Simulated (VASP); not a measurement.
# LuSi2Rh2 (I4/mmm) in VASP: single point with PBEsol

Aim: the single point of LuSi2Rh2 with PBEsol.

Everything below comes from runs of VASP 6.6.1. Logs are shortened: lines on timing, memory, paths and dates and some standing lists are left out, and cuts for length are marked.

### 1 The cell of the first run

Symmetry: I4/mmm, No. 139, tetragonal system. The conventional cell has a = 3.989 Å, b = 3.989 Å, c = 9.815 Å, α = 90.00°, β = 90.00°, γ = 90.00°. Within 4.0 Å of Lu (site symmetry 4/mmm) lie 10 Si at 3.06 to 3.73 Å and 8 Rh at 3.16 Å and 4 Lu at 3.99 Å. Within 3.1 Å of Si (site symmetry 4mm) lie 1 Si at 2.36 Å and 4 Rh at 2.37 Å and 4 Lu at 3.06 Å. Within 3.2 Å of Rh (site symmetry -4m2) lie 4 Si at 2.37 Å and 4 Rh at 2.82 Å and 4 Lu at 3.16 Å.

### 2 Single point, PBEsol

INCAR

```
SYSTEM = LuSi2Rh2
  PREC = Accurate
  ENCUT = 520
  EDIFF = 1E-6
  ISMEAR = -1
  SIGMA = 0.15
  LREAL = .FALSE.
  LASPH = .TRUE.
  NELM = 60
  ALGO = Normal
  ISIF = 2
  LWAVE = .FALSE.
  LCHARG = .FALSE.
  GGA = PS
  NBANDS = 40
```

KPOINTS

```
regular mesh
0
G
  11 11 11
  0 0 0
```

POSCAR

```
LuSi2Rh2
1.0
   -1.9945346010      1.9945346010      4.9074177041
    1.9945346010     -1.9945346010      4.9074177041
    1.9945346010      1.9945346010     -4.9074177041
Lu Si Rh
1 2 2
Direct
    0.0000000000      0.0000000000      0.0000000000
    0.3795596285      0.3795596285      0.0000000000
    0.6204403715      0.6204403715      0.0000000000
    0.7500000000      0.2500000000      0.5000000000
    0.2500000000      0.7500000000      0.5000000000
```

Potentials or basis: VASP PAW PBE potentials, release 64 (Lu, Si, Rh_pv).

Run with:

```console
$ cat potpaw_PBE.64/Lu/POTCAR potpaw_PBE.64/Si/POTCAR potpaw_PBE.64/Rh_pv/POTCAR > POTCAR
$ mpirun -np 1 vasp_std > vasp.out
```

OUTCAR:

```text
SYSTEM = LuSi2Rh2
   PREC = Accurate
   ENCUT = 520
   EDIFF = 1E-6
   ISMEAR = -1
   LREAL = .FALSE.
   LASPH = .TRUE.
   NELM = 60
   ISIF = 2
   GGA = PS

 ion  position               nearest neighbor table
   1  0.000  0.000  0.000-   3 3.06   3 3.06   3 3.06   2 3.06   3 3.06   2 3.06   2 3.06   2 3.06
                             5 3.16   4 3.16   5 3.16   4 3.16   4 3.16   4 3.16   5 3.16   5 3.16
   2  0.380  0.380  0.000-   3 2.36   4 2.37   5 2.37   5 2.37   4 2.37   1 3.06   1 3.06   1 3.06
                             1 3.06
   3  0.620  0.620  0.000-   2 2.36   4 2.37   5 2.37   4 2.37   5 2.37   1 3.06   1 3.06   1 3.06
                             1 3.06
   4  0.750  0.250  0.500-   3 2.37   2 2.37   2 2.37   3 2.37   5 2.82   5 2.82   5 2.82   5 2.82
                             1 3.16   1 3.16   1 3.16   1 3.16
   5  0.250  0.750  0.500-   3 2.37   2 2.37   2 2.37   3 2.37   4 2.82   4 2.82   4 2.82   4 2.82
                             1 3.16   1 3.16   1 3.16   1 3.16

  LATTYP: Found a body centered tetragonal cell.
 ALAT       =     3.9890692020
 C/A-ratio  =     2.4604324746

  Lattice vectors:

 A1 = (  -1.9945346010,   1.9945346010,   4.9074177041)
 A2 = (   1.9945346010,  -1.9945346010,   4.9074177041)
 A3 = (   1.9945346010,   1.9945346010,  -4.9074177041)

Analysis of symmetry for initial positions (statically):
=====================================================================
 Subroutine PRICEL returns:
 Original cell was already a primitive cell.

 Routine SETGRP: Setting up the symmetry group for a
 body centered tetragonal supercell.

 Subroutine GETGRP returns: Found 16 space group operations
 (whereof 16 operations were pure point group operations)
 out of a pool of 16 trial point group operations.

The static configuration has the point symmetry D_4h.

Analysis of symmetry for dynamics (positions and initial velocities):
=====================================================================
 Subroutine PRICEL returns:
 Original cell was already a primitive cell.

 Routine SETGRP: Setting up the symmetry group for a
 body centered tetragonal supercell.

 Subroutine GETGRP returns: Found 16 space group operations
 (whereof 16 operations were pure point group operations)
 out of a pool of 16 trial point group operations.

The dynamic configuration has the point symmetry D_4h.

 Subroutine INISYM returns: Found 16 space group operations
 (whereof 16 operations are pure point group operations),
 and found     1 'primitive' translations

----------------------------------------------------------------------------------------
[... 103 lines left out ...]
   IBRION =     -1    ionic relax: 0-MD 1-quasi-New 2-CG
   NFREE  =      0    steps in history (QN), initial steepest desc. (CG)
   ISIF   =      2    stress and relaxation
   ISYM   =      2    0-nonsym 1-usesym 2-fastsym
   POTIM  = 0.5000    time-step for ionic-motion
   TEBEG  =    0.0;   TEEND  =   0.0 temperature during run
   PSTRESS=    0.0 pullay stress
   NELECT =      63.0000    total number of electrons
   NUPDOWN=      -1.0000    fix difference up-down
   EMIN   =  10.00;   EMAX   =-10.00  energy-range for DOS
   EFERMI =   0.00;   METHOD = LEGACY
   ISMEAR =    -1;   SIGMA  =   0.15  broadening in eV -4-tet -1-fermi 0-gaus
   EFERMI_NEDOS =   21; number of points for ismear=-14 and -15
   IALGO  =     38    algorithm
   IMIX   =      4    mixing-type and parameters
     AMIX     =   0.40;   BMIX     =  1.00
     AMIX_MAG =   1.60;   BMIX_MAG =  1.00
  volume/ion in A,a.u.               =      15.62       105.40
  Fermi-wavevector in a.u.,A,eV,Ry     =   1.524016  2.879973 31.601243  2.322626
  Thomas-Fermi vector in A             =   2.632381
   LORBIT       =      0    0 simple, 1 ext, 2 COOP (PROOUT), +10 PAW based schemes
   GGA     = PS    functional components
   LHFCALC =     F    Hartree Fock is set to
   AEXX    =    0.0000 exact exchange contribution
   IVDW    =     0    specifies the selected vdW correction
   LEPSILON=     F    determine dielectric tensor
   LRPA    =     F    only Hartree local field effects (RPA)
 non-spin polarized calculation
  energy-cutoff  :      520.00
  volume of cell :       78.09
 maximum number of plane-waves:      2131
 NGX is ok and might be reduce to    42
   NGX = 21   NGY = 21   NGZ = 21

 number of electron      63.0000002 magnetization

 Free energy of the ion-electron system (eV)
  ---------------------------------------------------
  ext. energy  EPLUGINS =         0.00000000
  ---------------------------------------------------
  free energy    TOTEN  =       -38.44715636 eV

  energy without entropy =      -38.29649614  energy(sigma->0) =      -38.37182625

 E-fermi :   8.7400     XC(G=0): -12.4971

 val. band max:        8.7288526911   @ k =  -0.2727   0.2727   0.2727
 cond. band min:       8.7538774463   @ k =  -0.0909  -0.4545   0.0909
 fundamental gap:      0.0250247552
 Fermi energy:         8.7399680032

 k-point     1 :       0.0000    0.0000    0.0000
  band No.  band energies     occupation
      1     -47.3882      2.00000
      2     -38.1422      2.00000
      3     -38.1422      2.00000
      4     -37.9442      2.00000
      5     -37.9145      2.00000
      6     -37.9145      2.00000
[... 1021 lines left out ...]
     39      14.6944      0.00000
     40      15.2636      0.00000

 [... further k-points ...]

------------------------ aborting loop because EDIFF is reached ----------------------------------------

  FORCE on cell =-STRESS in cart. coord.  units (eV):
  Direction    XX          YY          ZZ          XY          YZ          ZX
  --------------------------------------------------------------------------------------
  -------------------------------------------------------------------------------------
  Total        0.1757984      0.1757984      0.1590516      0.0000000      0.0000000      0.0000000
  in kB        3.6068612      3.6068612      3.2632653      0.0000000      0.0000000      0.0000000
  external PRESSURE =       3.4923293 kB  Pullay stress =       0.0000000 kB

 VOLUME and BASIS-vectors are now :
 -----------------------------------------------------------------------------
  energy-cutoff  :      520.00
  volume of cell :       78.09
      direct lattice vectors                 reciprocal lattice vectors
    -1.994534601  1.994534601  4.907417704     0.000000000  0.250685047  0.101886579
     1.994534601 -1.994534601  4.907417704     0.250685047  0.000000000  0.101886579
     1.994534601  1.994534601 -4.907417704     0.250685047  0.250685047  0.000000000

 POSITION                                       TOTAL-FORCE (eV/Angst)
 -----------------------------------------------------------------------------------
      0.00000      0.00000      0.00000         0.000000      0.000000     -0.000000
      0.00000      0.00000      3.72532        -0.000000     -0.000000      0.020201
      0.00000      0.00000      6.08952         0.000000      0.000000     -0.020201
     -0.00000      1.99453      2.45371         0.000000      0.000000     -0.000000
      1.99453     -0.00000      2.45371         0.000000      0.000000     -0.000000
 -----------------------------------------------------------------------------------
    total drift:                               -0.000000     -0.000000      0.000000

  FREE ENERGIE OF THE ION-ELECTRON SYSTEM (eV)
  ---------------------------------------------------
  free  energy   TOTEN  =       -38.4471563567 eV

  energy  without entropy=      -38.2964961399  energy(sigma->0) =      -38.37182625
```

OSZICAR:

```text
N       E                     dE             d eps       ncg     rms          rms(c)
DAV:   1     0.532278589675E+03    0.53228E+03   -0.30715E+04 15768   0.439E+03
DAV:   2     0.100147208014E+02   -0.52226E+03   -0.49603E+03 12472   0.782E+02
DAV:   3    -0.375164928739E+02   -0.47531E+02   -0.45063E+02 11056   0.141E+02
DAV:   4    -0.402930018191E+02   -0.27765E+01   -0.27457E+01 14992   0.325E+01
DAV:   5    -0.404188405568E+02   -0.12584E+00   -0.12572E+00 13560   0.520E+00    0.195E+01
DAV:   6    -0.391214923237E+02    0.12973E+01   -0.11847E+01 13184   0.263E+01    0.657E+00
DAV:   7    -0.385455872972E+02    0.57591E+00   -0.29865E+00 15392   0.338E+01    0.483E+00
DAV:   8    -0.384574566871E+02    0.88131E-01   -0.44342E-01 14640   0.598E+00    0.144E+00
DAV:   9    -0.384477372030E+02    0.97195E-02   -0.46195E-02 16032   0.181E+00    0.287E-01
DAV:  10    -0.384476923823E+02    0.44821E-04   -0.10389E-02 13112   0.763E-01    0.223E-01
DAV:  11    -0.384471926418E+02    0.49974E-03   -0.14255E-03 15240   0.321E-01    0.867E-02
DAV:  12    -0.384471580664E+02    0.34575E-04   -0.28273E-04 14024   0.108E-01    0.268E-02
DAV:  13    -0.384471570991E+02    0.96731E-06   -0.13905E-05 14992   0.392E-02    0.705E-03
DAV:  14    -0.384471563567E+02    0.74238E-06   -0.11464E-06  7608   0.259E-02
   1 F= -.38447156E+02 E0= -.38371826E+02  d E =-.150660E+00
```

Run time: 9.5 min. Hardware: 1 thread of Intel Xeon Platinum 8259CL at 2.50GHz (Skylake/Cascade Lake), shared host; peak memory 0.54 GiB.

What came out:

```
Free energy            : -38.4472 eV
Pressure               : 0.3 GPa
Largest force          : 0.020 eV/Å
Band gap on the k mesh : zero (an odd number of electrons rules out a gap without spin polarisation)
```

Forces on the atoms (eV/Å):
```
Lu   0.000  0.000  0.000
Si   0.000  0.000  0.020
Si   0.000  0.000 -0.020
Rh   0.000  0.000  0.000
Rh   0.000  0.000  0.000
```

Caveat: the PAW data sets were made with another functional, which shifts forces and pressure a little; spin-orbit coupling is left out, which moves the levels of the heavy elements.
